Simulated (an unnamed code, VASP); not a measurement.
# Al36Ga12HN48 (H transfer from N to N): VASP beside the unnamed code, part 2 of 2

One calculation is typed for both programs; each brings its own data sets. How far apart do they land? The unnamed-code run is a path of several images between two structures; VASP solves one of them, and the two are compared there.

VASP 6.6.1 and the unnamed code.

So far: The starting structure; the unnamed code: path of images, PBEsol.

### 3. VASP: single point, PBEsol, pair 1

Level of this step: PBEsol, spin-polarised from a ferromagnetic start; plane waves and PAW (Al, Ga_d, N, H) (VASP).

The same cell, functional and mesh now go to VASP, with its own data sets.

Lines of VASP's logs that name or quote its potential files are left out.

Contents of INCAR:

```
SYSTEM = Al36Ga12HN48
PREC = Accurate
ENCUT = 520
EDIFF = 1E-06
NELM = 200
ISMEAR = 0
SIGMA = 0.01
LREAL = Auto
ALGO = Normal
GGA = PS
NBANDS = 320
ISPIN = 2
MAGMOM = 0 0 0 0 0 0 0 0 0 0.01 0 0 0 0 0 0 0 0 0 0 0 0 0 0 0 -0 0 0.01 0 -0 0 0 0 0 0 -0 0 0 0 0 0.01 0 0 0 0 0 0 0 0 0 0.01 0 0 0.01 0.01 0.01 0.01 0 0.03 0.01 0.01 0 0 0.02 0.01 0 0 0.01 0.01 0 0.01 0.02 0 0 0 0 0 0 0 0 0 0 0.01 0 0 0.05 0.01 0.01 0 0 0.01 0 0 0 0 0.01 0.05
LORBIT = 11
LWAVE = .FALSE.
LCHARG = .FALSE.
ISIF = 2
ISYM = 0
NUPDOWN = 1
LASPH = .TRUE.
GGA_COMPAT = .FALSE.
```

Contents of POSCAR:

```
Al36Ga12HN48
1.0
   10.0869230277      0.0000000000      0.0002529055
    0.0000000000      9.3901587298      0.0000000000
   -0.0064480299      0.0000000000     10.8360210313
Al Ga N H
36 12 48 1
Direct
    0.2502941140      0.1664305200      0.0835080235
    0.0006423645      0.1665784408      0.4171012427
[... 1 atom line left out ...]
    0.2498928770      0.1666787586      0.5831572108
[... 2 atom lines left out ...]
    0.2503632830      0.5000241354      0.0836169180
    0.9984450131      0.5001265831      0.4160909600
[... 1 atom line left out ...]
    0.2434937547      0.4999567244      0.5835521545
[... 5 atom lines left out ...]
    0.2498894109      0.8333763278      0.5831631171
[... 3 atom lines left out ...]
    0.4997807086      0.1660749349      0.4166447804
[... 1 atom line left out ...]
    0.7512779666      0.1655034856      0.5828169749
[... 3 atom lines left out ...]
    0.5015293422      0.5000886710      0.4028937511
    0.5006100115      0.3322034366      0.1634069727
    0.7545090131      0.5000992140      0.5831763488
    0.4997813316      0.5000813229      0.9182373838
    0.5011674036      0.3214405727      0.6719918899
[... 1 atom line left out ...]
    0.4997580074      0.8341157190      0.4166470880
    0.5006566124      0.6680528179      0.1634162001
    0.7512801405      0.8345968610      0.5828058084
[... 1 atom line left out ...]
    0.5011692504      0.6789458180      0.6720893426
[... 2 atom lines left out ...]
    0.2494030816      0.3330383532      0.3327662353
    0.2491756328      0.3332373914      0.8333442650
    0.2494611003      0.6667596555      0.3328019482
    0.2491707674      0.6665635992      0.8333322681
[... 2 atom lines left out ...]
    0.7509754046      0.3316827851      0.3315898948
[... 1 atom line left out ...]
    0.7510025546      0.6682482353      0.3315682073
[... 3 atom lines left out ...]
    0.3125362062      0.1667200784      0.4200748545
[... 5 atom lines left out ...]
    0.0549620888      0.3338564438      0.3330256641
[... 1 atom line left out ...]
    0.3149910357      0.4998778120      0.4217306633
    0.3120656465      0.3332501707      0.1627094550
[... 1 atom line left out ...]
    0.0575186010      0.5001430897      0.5832325754
    0.3124819985      0.4998605599      0.9199502237
    0.3133467285      0.3346161753      0.6621140483
    0.0550462710      0.6664138680      0.3330471645
[... 1 atom line left out ...]
    0.3125018787      0.8330581223      0.4200347114
    0.3121125660      0.6666670053      0.1627519050
[... 3 atom lines left out ...]
    0.3133452749      0.6652136753      0.6620113354
[... 5 atom lines left out ...]
    0.5624128630      0.1651990179      0.5826987364
[... 2 atom lines left out ...]
    0.5564415063      0.3312618124      0.3307434770
    0.5617842937      0.5001510768      0.0835803953
    0.8096038702      0.4999341476      0.4196509248
[... 1 atom line left out ...]
    0.5560635281      0.3326798928      0.8352949244
    0.5562592816      0.5001527807      0.5836755300
[... 1 atom line left out ...]
    0.8089678709      0.3335756178      0.6626281351
    0.5564501369      0.6689485429      0.3307520593
[... 3 atom lines left out ...]
    0.5561008415      0.6675481406      0.8353534321
    0.5624033479      0.8351037747      0.5827020589
[... 1 atom line left out ...]
    0.8090451048      0.6664659438      0.6626361621
    0.4523060379      0.5009468035      0.5785005946
```

Contents of KPOINTS:

```
Points of the shifted mesh
1
Reciprocal
 0.2500000000  0.2500000000  0.2500000000 1
```

Potentials, in the order of the species: Al, Ga_d, N and H (PBE family, release 64).

Command:

```
$ export OMP_NUM_THREADS=3
$ mpirun -np 1 vasp_std
```

Numbers of over 12 decimals in the logs are rounded to 6 here.

Log:

```text
[banner, memory and clock lines left out]
running    1 mpi-ranks, on    1 nodes
[...]
Offloading initialized ...    1 GPUs detected
[...]
|                                                                             |
|               ----> ADVICE to this user running VASP <----                  |
|                                                                             |
|     You enforced a specific xc type in the INCAR file but a different       |
|     [... a line on the potential file left out ...]
|     I HOPE YOU KNOW WHAT YOU ARE DOING!                                     |
|                                                                             |

 LDA part: xc-table for (Slater+PW92), standard interpolation
 POSCAR, INCAR and KPOINTS ok, starting setup
[...]
entering main loop
       N       E                     dE             d eps       ncg     rms          rms(c)
DAV:   1     0.726081264755E+04    0.72608E+04   -0.18345E+05  1280   0.199E+03
DAV:   2     0.125592096367E+04   -0.60049E+04   -0.56410E+04  1352   0.587E+02
DAV:   3    -0.594946615792E+03   -0.18509E+04   -0.17143E+04  1776   0.245E+02
DAV:   4    -0.814799131451E+03   -0.21985E+03   -0.21701E+03  1872   0.901E+01
[...]
DAV:  16    -0.720172363973E+03   -0.12380E-04   -0.13564E-04  2208   0.353E-02    0.916E-03
DAV:  17    -0.720172365848E+03   -0.18750E-05   -0.24242E-05  1440   0.200E-02    0.512E-03
DAV:  18    -0.720172366142E+03   -0.29393E-06   -0.34778E-06  1048   0.142E-02
   1 F= -.72017237E+03 E0= -.72017237E+03  d E =-.120715E-17  mag=     1.0000
```

Hardware: 1 × NVIDIA H100 80GB HBM3 (shared with other runs) with 1 MPI rank × 3 threads of AMD EPYC 7R13 (Zen 3), shared host.

From OUTCAR (step 3):

```text
  FREE ENERGIE OF THE ION-ELECTRON SYSTEM (eV)
  ---------------------------------------------------
  free  energy   TOTEN  =      -720.1723661422 eV

  energy  without entropy=     -720.1723661422  energy(sigma->0) =     -720.17236614

 magnetization (x)
# of ion       s       p       d       tot
------------------------------------------
    1        0.001   0.000   0.000   0.001
    2        0.001   0.000   0.000   0.001
    3        0.001   0.000   0.000   0.001
    4        0.002   0.000   0.000   0.002
    5        0.001   0.000   0.000   0.001
    6        0.001   0.000   0.000   0.001
    7        0.001  -0.000   0.000   0.001
    8        0.001   0.000   0.000   0.001
    9        0.001   0.000   0.000   0.001
   10        0.002   0.000   0.000   0.002
   11        0.001   0.000   0.000   0.001
   12        0.001   0.000   0.000   0.001
   13        0.001   0.000   0.000   0.001
[...]
--------------------------------------------------
tot          0.401   0.154  -0.002   0.553
```

The run ends at a pressure of 1.62 GPa, with forces up to 0.076 eV/Å.

### 4. Side by side

Known differences besides the potentials themselves: VASP starts from the moments at which the unnamed code ended; fixed occupations in the unnamed code, narrow Gaussian smearing in VASP; the cutoff is 420 eV in the unnamed code and 520 eV in VASP (PREC = Accurate, projectors in real space); the unnamed code makes its cores anew for this functional, VASP keeps those of its PBE data sets. Total energies have different zeros and are not compared.

The largest component of a force difference here is 70 meV/Å. Moments aren't recorded for both runs of this pair, so they may hold unlike magnetic states.

### 5. The unnamed code: path of images, PBEsol

With cell and atoms fixed, the geometry can't cause a difference; cores, projectors, grids and the points listed under the comparison can.

The unnamed-code run is a path of several images between two structures; VASP solves one of them, and the two are compared there.

This is the run of step 2 again, met here at its other cell.

### 6. VASP: single point, PBEsol, pair 2

The same cell, functional and mesh now go to VASP, with its own data sets.

INCAR is that of step 3.

Contents of POSCAR:

```
Al36Ga12HN48
1.0
   10.0869230277      0.0000000000      0.0002529055
    0.0000000000      9.3901587298      0.0000000000
   -0.0064480299      0.0000000000     10.8360210313
Al Ga N H
36 12 48 1
Direct
    0.2500890704      0.1656898509      0.0833127537
    0.0001710594      0.1661679046      0.4167882236
[... 1 atom line left out ...]
    0.2494396428      0.1656620559      0.5833528651
[... 2 atom lines left out ...]
    0.2502155756      0.4998920822      0.0834753565
    0.0013621219      0.4999468204      0.4160369976
[... 1 atom line left out ...]
    0.2499498490      0.4994395872      0.5827962836
[... 5 atom lines left out ...]
    0.2496421488      0.8335697218      0.5833005349
[... 3 atom lines left out ...]
    0.4998308668      0.1666210386      0.4169459968
[... 1 atom line left out ...]
    0.7513913722      0.1660370229      0.5831137602
[... 3 atom lines left out ...]
    0.4999840394      0.5000844113      0.4076470079
    0.5004775819      0.3323210065      0.1640572145
    0.7577219705      0.4999495893      0.5837740947
    0.4998124150      0.4998581105      0.9175450625
    0.5003622134      0.3247408364      0.6701476893
[... 1 atom line left out ...]
    0.4998247104      0.8334062528      0.4167755469
    0.5005256740      0.6675414314      0.1639178633
    0.7512640258      0.8334530039      0.5830310760
[... 1 atom line left out ...]
    0.5003319012      0.6743799740      0.6697201346
[... 2 atom lines left out ...]
    0.2485480745      0.3325629619      0.3309997397
    0.2487910694      0.3319267639      0.8341100532
    0.2485220524      0.6670624193      0.3309248973
    0.2490269854      0.6672648653      0.8337481991
[... 2 atom lines left out ...]
    0.7508219943      0.3326302664      0.3322975382
[... 1 atom line left out ...]
    0.7507958104      0.6670852091      0.3322796356
[... 3 atom lines left out ...]
    0.3123359201      0.1670423307      0.4198778311
[... 5 atom lines left out ...]
    0.0545508901      0.3326164221      0.3324472326
[... 1 atom line left out ...]
    0.3119521127      0.4999465009      0.4168636340
    0.3120791033      0.3324032202      0.1614281726
[... 1 atom line left out ...]
    0.0612088050      0.4997015636      0.5830469968
    0.3123256766      0.4996912337      0.9196699584
    0.3112819504      0.3311204943      0.6644003601
    0.0545775767      0.6673192840      0.3324759325
[... 1 atom line left out ...]
    0.3123075221      0.8326719734      0.4196532106
    0.3121416518      0.6673006474      0.1614159896
[... 3 atom lines left out ...]
    0.3113697597      0.6675469692      0.6637374763
[... 5 atom lines left out ...]
    0.5623210570      0.1657400098      0.5830027247
[... 2 atom lines left out ...]
    0.5563047586      0.3322812840      0.3316176018
    0.5611919554      0.4998780250      0.0832901735
    0.8128255978      0.4998686535      0.4192350143
[... 1 atom line left out ...]
    0.5561784550      0.3325411305      0.8344045580
    0.5618873071      0.5002943119      0.5840569963
[... 1 atom line left out ...]
    0.8124609577      0.3323519964      0.6631705036
    0.5562590560      0.6677190642      0.3314626567
[... 3 atom lines left out ...]
    0.5560944765      0.6671006508      0.8342363248
    0.5621103758      0.8338380879      0.5828282190
[... 1 atom line left out ...]
    0.8128241060      0.6673498479      0.6631781547
    0.4441861344      0.4958439079      0.5782150703
```

KPOINTS is that of step 3.

Log:

```text
[banner, memory and clock lines left out]
running    1 mpi-ranks, on    1 nodes
[...]
Offloading initialized ...    1 GPUs detected
[...]
[... a notice as in an earlier step ...]

 LDA part: xc-table for (Slater+PW92), standard interpolation
 POSCAR, INCAR and KPOINTS ok, starting setup
[...]
entering main loop
       N       E                     dE             d eps       ncg     rms          rms(c)
DAV:   1     0.725342821875E+04    0.72534E+04   -0.18352E+05  1280   0.199E+03
DAV:   2     0.133922390135E+04   -0.59142E+04   -0.55385E+04  1320   0.588E+02
DAV:   3    -0.587476073029E+03   -0.19267E+04   -0.17828E+04  1808   0.248E+02
DAV:   4    -0.812230642164E+03   -0.22475E+03   -0.22166E+03  1816   0.914E+01
[...]
DAV:  17    -0.720045749654E+03   -0.30924E-05   -0.45993E-05  1744   0.357E-02    0.571E-03
DAV:  18    -0.720045750772E+03   -0.11183E-05   -0.18824E-05  1272   0.220E-02    0.418E-03
DAV:  19    -0.720045751027E+03   -0.25489E-06   -0.74217E-06  1016   0.156E-02
   1 F= -.72004575E+03 E0= -.72004575E+03  d E =-.499254E-24  mag=     1.0000
```

Parts of OUTCAR (step 6):

```text
  FREE ENERGIE OF THE ION-ELECTRON SYSTEM (eV)
  ---------------------------------------------------
  free  energy   TOTEN  =      -720.0457510270 eV

  energy  without entropy=     -720.0457510270  energy(sigma->0) =     -720.04575103

 magnetization (x)
# of ion       s       p       d       tot
------------------------------------------
    1        0.001   0.000   0.000   0.001
    2        0.001   0.000   0.000   0.001
    3        0.000   0.000   0.000   0.000
    4        0.002   0.001   0.000   0.003
    5        0.000   0.000   0.000   0.000
    6        0.000  -0.000   0.000   0.000
    7        0.000  -0.000   0.000   0.000
    8        0.001   0.000   0.000   0.001
    9        0.000  -0.000   0.000   0.000
   10        0.003   0.009   0.000   0.012
   11        0.001   0.000   0.000   0.001
   12        0.001   0.000   0.000   0.001
   13        0.001   0.000   0.000   0.001
[...]
--------------------------------------------------
tot          0.318   0.211   0.005   0.534
```

The run ends at a pressure of 1.24 GPa, with forces up to 0.12 eV/Å.

### 7. Comparison

The largest component of a force difference here is 107 meV/Å. Moments aren't recorded for both runs of this pair, so they may hold unlike magnetic states.

### 8. The unnamed code: path of images, PBEsol

With cell and atoms fixed, the geometry can't cause a difference; cores, projectors, grids and the points listed under the comparison can.

The unnamed-code run is a path of several images between two structures; VASP solves one of them, and the two are compared there.

This is the run of step 2 again, met here at its other cell.

### 9. VASP: single point, PBEsol, pair 3

The same cell, functional and mesh now go to VASP, with its own data sets.

INCAR is that of step 6.

Contents of POSCAR:

```
Al36Ga12HN48
1.0
   10.0869230277      0.0000000000      0.0002529055
    0.0000000000      9.3901587298      0.0000000000
   -0.0064480299      0.0000000000     10.8360210313
Al Ga N H
36 12 48 1
Direct
    0.2502350186      0.1656206295      0.0838040745
    0.0005361082      0.1662683289      0.4168221759
[... 1 atom line left out ...]
    0.2498629901      0.1652192518      0.5838603294
[... 2 atom lines left out ...]
    0.2503557282      0.4998176426      0.0835851722
    0.0018551543      0.4998782380      0.4159098176
[... 1 atom line left out ...]
    0.2484016515      0.4992966716      0.5831763486
[... 5 atom lines left out ...]
    0.2512017290      0.8322916816      0.5828919537
[... 3 atom lines left out ...]
    0.5003256549      0.1692298337      0.4183246278
[... 1 atom line left out ...]
    0.7509877796      0.1664868555      0.5834228314
[... 3 atom lines left out ...]
    0.5019649352      0.5007837605      0.4175948014
    0.5009532405      0.3331997989      0.1654423059
    0.7569419399      0.5007097468      0.5837573171
    0.5008997314      0.4998212634      0.9171848496
    0.5021319816      0.3341515400      0.6657301594
[... 1 atom line left out ...]
    0.5009870883      0.8339721644      0.4170572653
    0.5009436654      0.6666665794      0.1653518670
    0.7507507944      0.8332182900      0.5833527005
[... 1 atom line left out ...]
    0.5023639308      0.6687614321      0.6666069518
[... 2 atom lines left out ...]
    0.2496436829      0.3332673164      0.3319795018
    0.2482146591      0.3320073802      0.8367145282
    0.2482161896      0.6702584249      0.3301162128
    0.2507496899      0.6655791643      0.8326297594
[... 2 atom lines left out ...]
    0.7503702015      0.3332422902      0.3325768026
[... 1 atom line left out ...]
    0.7502038079      0.6664278187      0.3326699218
[... 3 atom lines left out ...]
    0.3122911050      0.1673901417      0.4201808032
[... 5 atom lines left out ...]
    0.0557972481      0.3326456016      0.3322792451
[... 1 atom line left out ...]
    0.3090797661      0.5037582576      0.4163768065
    0.3119076421      0.3327358024      0.1624338040
[... 1 atom line left out ...]
    0.0606130777      0.4993897478      0.5830384283
    0.3130413987      0.4994998631      0.9203575557
    0.3078371592      0.3312234744      0.6674488842
    0.0547286009      0.6675183221      0.3319129917
[... 1 atom line left out ...]
    0.3130706099      0.8338737635      0.4193752310
    0.3120732207      0.6670736012      0.1615308857
[... 3 atom lines left out ...]
    0.3128965944      0.6649505274      0.6621966537
[... 5 atom lines left out ...]
    0.5624320556      0.1669125140      0.5841867360
[... 2 atom lines left out ...]
    0.5566556290      0.3344013760      0.3322694011
    0.5613535189      0.4998487390      0.0832403359
    0.8144390584      0.4999184929      0.4189020131
[... 1 atom line left out ...]
    0.5560643468      0.3331257852      0.8331636993
    0.5704653954      0.5064674769      0.5864633068
[... 1 atom line left out ...]
    0.8135612069      0.3324693533      0.6631905037
    0.5560462944      0.6672230130      0.3326863581
[... 3 atom lines left out ...]
    0.5561522972      0.6671126847      0.8338071069
    0.5618547853      0.8344747118      0.5832746066
[... 1 atom line left out ...]
    0.8145697067      0.6681448291      0.6636030855
    0.4146417359      0.4034308800      0.5349345593
```

KPOINTS is that of step 6.

Log:

```text
[... set-up lines as in an earlier step ...]
 entering main loop
       N       E                     dE             d eps       ncg     rms          rms(c)
DAV:   1     0.724660409442E+04    0.72466E+04   -0.18360E+05  1280   0.199E+03
DAV:   2     0.132195158561E+04   -0.59247E+04   -0.55513E+04  1328   0.587E+02
DAV:   3    -0.589092671254E+03   -0.19110E+04   -0.17693E+04  1800   0.247E+02
DAV:   4    -0.813135712731E+03   -0.22404E+03   -0.22121E+03  1840   0.909E+01
[...]
DAV:  17    -0.721014031843E+03   -0.29593E-05   -0.36891E-05  1336   0.265E-02    0.460E-03
DAV:  18    -0.721014033076E+03   -0.12325E-05   -0.14319E-05  1104   0.171E-02    0.379E-03
DAV:  19    -0.721014033617E+03   -0.54114E-06   -0.53631E-06  1040   0.103E-02
   1 F= -.72101403E+03 E0= -.72101403E+03  d E =-.304815E-18  mag=     1.0000
```

From OUTCAR (step 9):

```text
  FREE ENERGIE OF THE ION-ELECTRON SYSTEM (eV)
  ---------------------------------------------------
  free  energy   TOTEN  =      -721.0140336169 eV

  energy  without entropy=     -721.0140336169  energy(sigma->0) =     -721.01403362

 magnetization (x)
# of ion       s       p       d       tot
------------------------------------------
    1        0.000   0.000   0.000   0.000
    2        0.000   0.000   0.000   0.000
    3       -0.000   0.000   0.000   0.000
    4       -0.000   0.000   0.000  -0.000
    5        0.000   0.000   0.000   0.000
    6        0.000   0.000   0.000   0.000
    7        0.000  -0.000   0.000   0.000
    8       -0.000  -0.000   0.000  -0.000
    9        0.000   0.000   0.000   0.000
   10       -0.000  -0.001   0.000  -0.002
   11        0.000   0.000   0.000   0.000
   12       -0.000  -0.000   0.000  -0.000
   13        0.000   0.000   0.000   0.000
[...]
--------------------------------------------------
tot          0.277   0.349   0.008   0.635
```

The run ends at a pressure of 0.54 GPa, with forces up to 1.0 eV/Å.

### 10. Side by side

Forces on 10 of the 97 atoms, those with the largest forces and the largest differences (eV/Å; atoms numbered as in POSCAR):

```csv
atom,"unnamed code x, y, z","VASP x, y, z"
Al20,"0.001, 0.039, 0.022","0.001, 0.042, 0.023"
Al28,"-0.061, 0.009, 0.005","-0.063, 0.009, 0.008"
Al30,"0.025, 0.031, -0.019","0.023, 0.032, -0.025"
N55,"0.000, 0.013, -0.002","-0.009, 0.014, -0.015"
N59,"0.021, 0.019, 0.064","0.016, 0.020, 0.055"
N63,"0.003, 0.011, 0.009","-0.006, 0.010, -0.004"
N64,"0.021, 0.066, -0.015","0.019, 0.068, -0.007"
N67,"0.004, 0.015, 0.006","-0.006, 0.014, -0.007"
N86,"-0.073, 0.007, 0.008","-0.078, 0.002, 0.005"
H97,"-0.071, -0.867, -0.511","-0.072, -0.866, -0.511"
```

The forces differ by 4.3 meV/Å r.m.s., which is 7.1 % of the r.m.s. force of 0.060 eV/Å (both taken over all components). Moments aren't recorded for both runs of this pair, so they may hold unlike magnetic states.

### 11. Results

```
r.m.s. force difference (single point, PBEsol, pair 1) : 7.2 meV/Å
r.m.s. force difference (single point, PBEsol, pair 2) : 10 meV/Å
r.m.s. force difference (single point, PBEsol, pair 3) : 4.3 meV/Å
```

In words: The r.m.s. force difference is 10 meV/Å (single point, PBEsol, pair 2), within the 12 meV/Å picked in this series as the mark of a large difference. 4 further pairs of this series are not shown here. Such differences can come from data sets, numerical settings and the points named under the comparisons, not from the functional's error against experiment.

[Lines on the potential files, build, host, timing and source positions are cut from VASP's logs without a mark.]

[Logs are printed without paths, hosts, clocks, repeated set-up lines and the standing remarks that a program may print on its own settings, such as how far it seeks lower states.]

[Hosts, paths, dates, database ids (printed as entryN), source tags and the programs' standing remarks are cut or masked in the printed files.]

[VASP runs that did not converge can be left out without a line of their own.]
